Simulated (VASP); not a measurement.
# GeSb2Te4 (R3m) in VASP: single point with PBE

Aim: the single point of GeSb2Te4 with PBE.

All numbers are computed with VASP 6.6.1; they aren't measurements. Logs are shortened: lines on timing, memory, paths and dates and some standing lists are left out, and cuts for length are marked.

### Step 1. The cell of the first run

Symmetry: R3m, No. 160, trigonal system. Conventional cell: a = 4.309 Å, b = 4.309 Å, c = 41.691 Å, α = 90.00°, β = 90.00°, γ = 120.00°. Within 3.8 Å of Ge (site symmetry 3m) lie 6 Te at 2.86 to 3.32 Å. Sb (site symmetry 3m) has 6 Te at 3.02 to 3.21 Å within 4.0 Å. Sb (site symmetry 3m) has 6 Te at 3.03 to 3.16 Å within 4.0 Å. Within 3.8 Å of Te (site symmetry 3m) lie 3 Ge at 2.86 Å. Te (site symmetry 3m) has 3 Sb at 3.02 Å and 3 Te at 3.80 Å within 4.0 Å. Te (site symmetry 3m) has 6 Sb at 3.16 to 3.21 Å within 4.2 Å. Te (site symmetry 3m) has 3 Sb at 3.03 Å and 3 Ge at 3.32 Å within 4.0 Å.

### Step 2. Single point, PBE

Contents of INCAR:

```
SYSTEM = GeSb2Te4
  PREC = Accurate
  ENCUT = 520
  EDIFF = 1E-7
  ISMEAR = 0
  SIGMA = 0.01
  LREAL = .False.
  LASPH = .True.
  NELM = 80
  ALGO = Normal
  ISIF = 2
  LWAVE = .False.
  LCHARG = .False.
  GGA = PE
  NBANDS = 33
  LUSENCCL = .False.
```

Contents of KPOINTS:

```
regular mesh
0
Gamma
  4 4 4
  0 0 0
```

Contents of POSCAR:

```
GeSb2Te4
1.0
    2.1547300807      1.2440339921     13.8970814052
   -2.1547300807      1.2440339921     13.8970814052
    0.0000000000     -2.4880679842     13.8970814052
Ge Sb Te
1 2 4
Direct
    0.5704570000      0.5704570000      0.5704570000
    0.4265280000      0.4265280000      0.4265280000
    0.9979880000      0.9979880000      0.9979880000
    0.8697700000      0.8697700000      0.8697700000
    0.1341650000      0.1341650000      0.1341650000
    0.7113700000      0.7113700000      0.7113700000
    0.2897210000      0.2897210000      0.2897210000
```

Potentials or basis: VASP PAW PBE potentials, release 64 (Ge_d, Sb, Te).

On the command line:

```console
cat potpaw_PBE.64/Ge_d/POTCAR potpaw_PBE.64/Sb/POTCAR potpaw_PBE.64/Te/POTCAR > POTCAR
mpirun -np 1 vasp_std > vasp.out
```

OUTCAR:

```text
SYSTEM = GeSb2Te4
   PREC = Accurate
   ENCUT = 520
   EDIFF = 1E-7
   ISMEAR = 0
   LREAL = .False.
   LASPH = .True.
   NELM = 80
   ISIF = 2
   GGA = PE

 ion  position               nearest neighbor table
   1  0.570  0.570  0.570-   4 2.86   4 2.86   4 2.86
   2  0.427  0.427  0.427-   5 3.02   5 3.02   5 3.02   6 3.21   6 3.21   6 3.21
   3  0.998  0.998  0.998-   7 3.03   7 3.03   7 3.03   6 3.16   6 3.16   6 3.16
   4  0.870  0.870  0.870-   1 2.86   1 2.86   1 2.86
   5  0.134  0.134  0.134-   2 3.02   2 3.02   2 3.02
   6  0.711  0.711  0.711-   3 3.16   3 3.16   3 3.16   2 3.21   2 3.21   2 3.21
   7  0.290  0.290  0.290-   3 3.03   3 3.03   3 3.03

  LATTYP: Found a trigonal (rhomboedric) cell.
 ALAT       =    14.1180506401
 COS(alpha) =     0.9534128359

  Lattice vectors:

 A1 = (   2.1547300807,   1.2440339921,  13.8970814052)
 A2 = (  -2.1547300807,   1.2440339921,  13.8970814052)
 A3 = (   0.0000000000,  -2.4880679842,  13.8970814052)

Analysis of symmetry for initial positions (statically):
=====================================================================
 Subroutine PRICEL returns:
 Original cell was already a primitive cell.

 Routine SETGRP: Setting up the symmetry group for a
 trigonal (rhombohedral) supercell.

 Subroutine GETGRP returns: Found  6 space group operations
 (whereof  6 operations were pure point group operations)
 out of a pool of 12 trial point group operations.

The static configuration has the point symmetry C_3v.

Analysis of symmetry for dynamics (positions and initial velocities):
=====================================================================
 Subroutine PRICEL returns:
 Original cell was already a primitive cell.

 Routine SETGRP: Setting up the symmetry group for a
 trigonal (rhombohedral) supercell.

 Subroutine GETGRP returns: Found  6 space group operations
 (whereof  6 operations were pure point group operations)
 out of a pool of 12 trial point group operations.

The dynamic configuration has the point symmetry C_3v.

 Subroutine INISYM returns: Found  6 space group operations
 (whereof  6 operations are pure point group operations),
 and found     1 'primitive' translations

----------------------------------------------------------------------------------------

                                     Primitive cell

  volume of cell :     223.5116

  direct lattice vectors                    reciprocal lattice vectors
     2.154730081  1.244033992 13.897081405     0.232047626  0.133972759  0.023985852
    -2.154730081  1.244033992 13.897081405    -0.232047626  0.133972759  0.023985852
     0.000000000 -2.488067984 13.897081405     0.000000000 -0.267945519  0.023985852

  length of vectors
    14.118050640 14.118050640 14.118050640     0.269016955  0.269016955  0.269016955

  position of ions in fractional coordinates (direct lattice)
     0.570457000  0.570457000  0.570457000
     0.426528000  0.426528000  0.426528000
     0.997988000  0.997988000  0.997988000
     0.869770000  0.869770000  0.869770000
     0.134165000  0.134165000  0.134165000
     0.711370000  0.711370000  0.711370000
     0.289721000  0.289721000  0.289721000

  ion indices of the primitive-cell ions
   primitive index   ion index
                 1           1
                 2           2
                 3           3
                 4           4
                 5           5
                 6           6
                 7           7

----------------------------------------------------------------------------------------

 KPOINTS: regular mesh

Automatic generation of k-mesh.
 Grid dimensions read from file:
 generate k-points for:    4    4    4

 Generating k-lattice:

  Cartesian coordinates                     Fractional coordinates (reciprocal lattice)
     0.058011907  0.033493190  0.005996463     0.250000000  0.000000000 -0.000000000
    -0.058011907  0.033493190  0.005996463     0.000000000  0.250000000 -0.000000000
     0.000000000 -0.066986380  0.005996463    -0.000000000 -0.000000000  0.250000000

  Length of vectors
     0.067254239  0.067254239  0.067254239

  Shift w.r.t. Gamma in fractional coordinates (k-lattice)
     0.000000000  0.000000000  0.000000000

 Subroutine IBZKPT returns following result:
 ===========================================

 Found     13 irreducible k-points:

 Following reciprocal coordinates:
            Coordinates               Weight
  0.000000  0.000000  0.000000      1.000000
  0.250000  0.000000  0.000000      6.000000
  0.500000  0.000000  0.000000      3.000000
  0.250000  0.250000  0.000000      6.000000
  0.500000  0.250000  0.000000     12.000000
 -0.250000  0.250000  0.000000      6.000000
  0.500000  0.500000  0.000000      3.000000
  0.250000  0.250000  0.250000      2.000000
  0.500000  0.250000  0.250000      6.000000
 -0.250000  0.250000  0.250000      6.000000
  0.500000  0.500000  0.250000      6.000000
 -0.250000  0.500000  0.250000      6.000000
  0.500000  0.500000  0.500000      1.000000
   k-points           NKPTS =     13   k-points in BZ     NKDIM =     13   number of bands    NBANDS=     33
   number of dos      NEDOS =    301   number of ions     NIONS =      7
   total plane-waves  NPLWV = ******
   dimension x,y,z NGX =   108 NGY =  108 NGZ =  108
   dimension x,y,z NGXF=   216 NGYF=  216 NGZF=  216
   ions per type =               1   2   4
   NGX,Y,Z   is equivalent  to a cutoff of  12.72, 12.72, 12.72 a.u.
   NGXF,Y,Z  is equivalent  to a cutoff of  25.43, 25.43, 25.43 a.u.
 SYSTEM =  GeSb2Te4
   PREC   = accura    normal or accurate (medium, high low for compatibility)
   ISTART =      0    job   : 0-new  1-cont  2-samecut
   ICHARG =      2    charge: 1-file 2-atom 10-const
   ISPIN  =      1    spin polarized calculation?
   LNONCOLLINEAR =      F non collinear calculations
   LSORBIT =      F    spin-orbit coupling
   LASPH  =      T    aspherical Exc in radial PAW
   ENCUT  =  520.0 eV  38.22 Ry    6.18 a.u.  26.25 26.25 26.25*2*pi/ulx,y,z
   NELM   =     80;   NELMIN=  2; NELMDL= -5     # of ELM steps
   EDIFF  = 0.1E-06   stopping-criterion for ELM
   LREAL  =      F    real-space projection
   EDIFFG = 0.1E-05   stopping-criterion for IOM
   NSW    =      0    number of steps for IOM
   IBRION =     -1    ionic relax: 0-MD 1-quasi-New 2-CG
   NFREE  =      0    steps in history (QN), initial steepest desc. (CG)
   ISIF   =      2    stress and relaxation
   ISYM   =      2    0-nonsym 1-usesym 2-fastsym
   POTIM  = 0.5000    time-step for ionic-motion
   TEBEG  =    0.0;   TEEND  =   0.0 temperature during run
   PSTRESS=    0.0 pullay stress
   NELECT =      48.0000    total number of electrons
   NUPDOWN=      -1.0000    fix difference up-down
   EMIN   =  10.00;   EMAX   =-10.00  energy-range for DOS
   EFERMI =   0.00;   METHOD = LEGACY
   ISMEAR =     0;   SIGMA  =   0.01  broadening in eV -4-tet -1-fermi 0-gaus
   EFERMI_NEDOS =   21; number of points for ismear=-14 and -15
   IALGO  =     38    algorithm
   IMIX   =      4    mixing-type and parameters
     AMIX     =   0.40;   BMIX     =  1.00
     AMIX_MAG =   1.60;   BMIX_MAG =  1.00
  volume/ion in A,a.u.               =      31.93       215.48
  Fermi-wavevector in a.u.,A,eV,Ry     =   0.980367  1.852625 13.076818  0.961119
  Thomas-Fermi vector in A             =   2.111291
   LORBIT       =      0    0 simple, 1 ext, 2 COOP (PROOUT), +10 PAW based schemes
   GGA     = PE    functional components
   LHFCALC =     F    Hartree Fock is set to
   AEXX    =    0.0000 exact exchange contribution
   IVDW    =     0    specifies the selected vdW correction
   LEPSILON=     F    determine dielectric tensor
   LRPA    =     F    only Hartree local field effects (RPA)
 non-spin polarized calculation
 Gauss-broadening in eV      SIGMA  =   0.01
  energy-cutoff  :      520.00
  volume of cell :      223.51
 maximum number of plane-waves:      6038
 NGX is ok and might be reduce to   108
   NGX = 53   NGY = 53   NGZ = 53

 number of electron      47.9999998 magnetization

 Free energy of the ion-electron system (eV)
  ---------------------------------------------------
  ext. energy  EPLUGINS =         0.00000000
  ---------------------------------------------------
  free energy    TOTEN  =       -26.17698003 eV

  energy without entropy =      -26.17698003  energy(sigma->0) =      -26.17698003

 E-fermi :   5.9680     XC(G=0):  -9.2300

 val. band max:        5.8978538164   @ k =   0.5000   0.5000   0.5000
 cond. band min:       6.2771815892   @ k =   0.5000   0.5000   0.0000
 fundamental gap:      0.3793277728
 Fermi energy:         5.9680024690

 k-point     1 :       0.0000    0.0000    0.0000
  band No.  band energies     occupation
      1     -18.7212      2.00000
      2     -18.7212      2.00000
      3     -18.7128      2.00000
      4     -18.7128      2.00000
      5     -18.7108      2.00000
      6      -7.1442      2.00000
[... 25 lines left out ...]
     32       8.3187      0.00000
     33       8.3187      0.00000

 k-point     2 :       0.2500    0.0000    0.0000
  band No.  band energies     occupation
      1     -18.7221      2.00000
      2     -18.7203      2.00000
      3     -18.7133      2.00000
      4     -18.7127      2.00000
      5     -18.7101      2.00000
      6      -6.6071      2.00000
[... 25 lines left out ...]
     32       9.0254      0.00000
     33       9.4534      0.00000

 k-point     3 :       0.5000    0.0000    0.0000
  band No.  band energies     occupation
      1     -18.7230      2.00000
      2     -18.7195      2.00000
      3     -18.7137      2.00000
      4     -18.7125      2.00000
      5     -18.7094      2.00000
      6      -5.4275      2.00000
[... 25 lines left out ...]
     32       9.8779      0.00000
     33       9.9068      0.00000

 k-point     4 :       0.2500    0.2500    0.0000
  band No.  band energies     occupation
      1     -18.7221      2.00000
      2     -18.7203      2.00000
      3     -18.7133      2.00000
      4     -18.7127      2.00000
      5     -18.7101      2.00000
      6      -6.6017      2.00000
[... 25 lines left out ...]
     32       9.1492      0.00000
     33       9.4080      0.00000

 k-point     5 :       0.5000    0.2500    0.0000
  band No.  band energies     occupation
      1     -18.7224      2.00000
      2     -18.7201      2.00000
      3     -18.7134      2.00000
      4     -18.7128      2.00000
      5     -18.7094      2.00000
      6      -5.6677      2.00000
[... 208 lines left out ...]
 k-point    11 :       0.5000    0.5000    0.2500
  band No.  band energies     occupation
      1     -18.7221      2.00000
      2     -18.7203      2.00000
      3     -18.7133      2.00000
      4     -18.7127      2.00000
      5     -18.7101      2.00000
      6      -6.5841      2.00000
[... 25 lines left out ...]
     32       9.1125      0.00000
     33       9.4563      0.00000

 k-point    12 :      -0.2500    0.5000    0.2500
  band No.  band energies     occupation
      1     -18.7224      2.00000
      2     -18.7201      2.00000
      3     -18.7134      2.00000
      4     -18.7128      2.00000
      5     -18.7094      2.00000
      6      -5.6580      2.00000
[... 25 lines left out ...]
     32      10.0201      0.00000
     33      10.0868      0.00000

 k-point    13 :       0.5000    0.5000    0.5000
  band No.  band energies     occupation
      1     -18.7212      2.00000
      2     -18.7212      2.00000
      3     -18.7128      2.00000
      4     -18.7128      2.00000
      5     -18.7108      2.00000
      6      -7.1170      2.00000
[... 25 lines left out ...]
     32       8.1656      0.00000
     33       8.1656      0.00000

------------------------ aborting loop because EDIFF is reached ----------------------------------------

  FORCE on cell =-STRESS in cart. coord.  units (eV):
  Direction    XX          YY          ZZ          XY          YZ          ZX
  --------------------------------------------------------------------------------------
  -------------------------------------------------------------------------------------
  Total        0.0955858      0.0955858     -0.0613139      0.0000000      0.0000000      0.0000000
  in kB        0.6851792      0.6851792     -0.4395107      0.0000000      0.0000000      0.0000000
  external PRESSURE =       0.3102826 kB  Pullay stress =       0.0000000 kB

 VOLUME and BASIS-vectors are now :
 -----------------------------------------------------------------------------
  energy-cutoff  :      520.00
  volume of cell :      223.51
      direct lattice vectors                 reciprocal lattice vectors
     2.154730081  1.244033992 13.897081405     0.232047626  0.133972759  0.023985852
    -2.154730081  1.244033992 13.897081405    -0.232047626  0.133972759  0.023985852
     0.000000000 -2.488067984 13.897081405     0.000000000 -0.267945519  0.023985852

 POSITION                                       TOTAL-FORCE (eV/Angst)
 -----------------------------------------------------------------------------------
      0.00000      0.00000     23.78306         0.000000      0.000000     -0.150615
      0.00000      0.00000     17.78248         0.000000      0.000000      0.102104
      0.00000      0.00000     41.60736         0.000000      0.000000     -0.147839
      0.00000      0.00000     36.26179         0.000000      0.000000      0.180165
      0.00000      0.00000      5.59351         0.000000      0.000000     -0.065650
      0.00000      0.00000     29.65790         0.000000      0.000000      0.009369
      0.00000      0.00000     12.07883         0.000000      0.000000      0.072466
 -----------------------------------------------------------------------------------
    total drift:                               -0.000000     -0.000000      0.000491

  FREE ENERGIE OF THE ION-ELECTRON SYSTEM (eV)
  ---------------------------------------------------
  free  energy   TOTEN  =       -26.1769800269 eV

  energy  without entropy=      -26.1769800269  energy(sigma->0) =      -26.17698003
```

It took 2 min on 1 × NVIDIA H100 80GB with 1 thread of AMD EPYC 7R13 (Zen 3), shared host; peak memory 2.4 GiB.

What came out:

```
Free energy            : -26.1770 eV
Pressure               : 0.0 GPa
Largest force          : 0.180 eV/Å
Band gap on the k mesh : 0.38 eV, indirect (least direct gap 0.41 eV)
```

Forces in eV/Å, atoms in the order of the input:
```
Ge   0.000  0.000 -0.151
Sb   0.000  0.000  0.102
Sb   0.000  0.000 -0.148
Te   0.000  0.000  0.180
Te   0.000  0.000 -0.066
Te   0.000  0.000  0.009
Te   0.000  0.000  0.072
```

Caveat: the k points lie up to 0.42 Å⁻¹ apart; spin-orbit coupling is left out, which moves the levels of the heavy elements. A k mesh can miss the band edges.
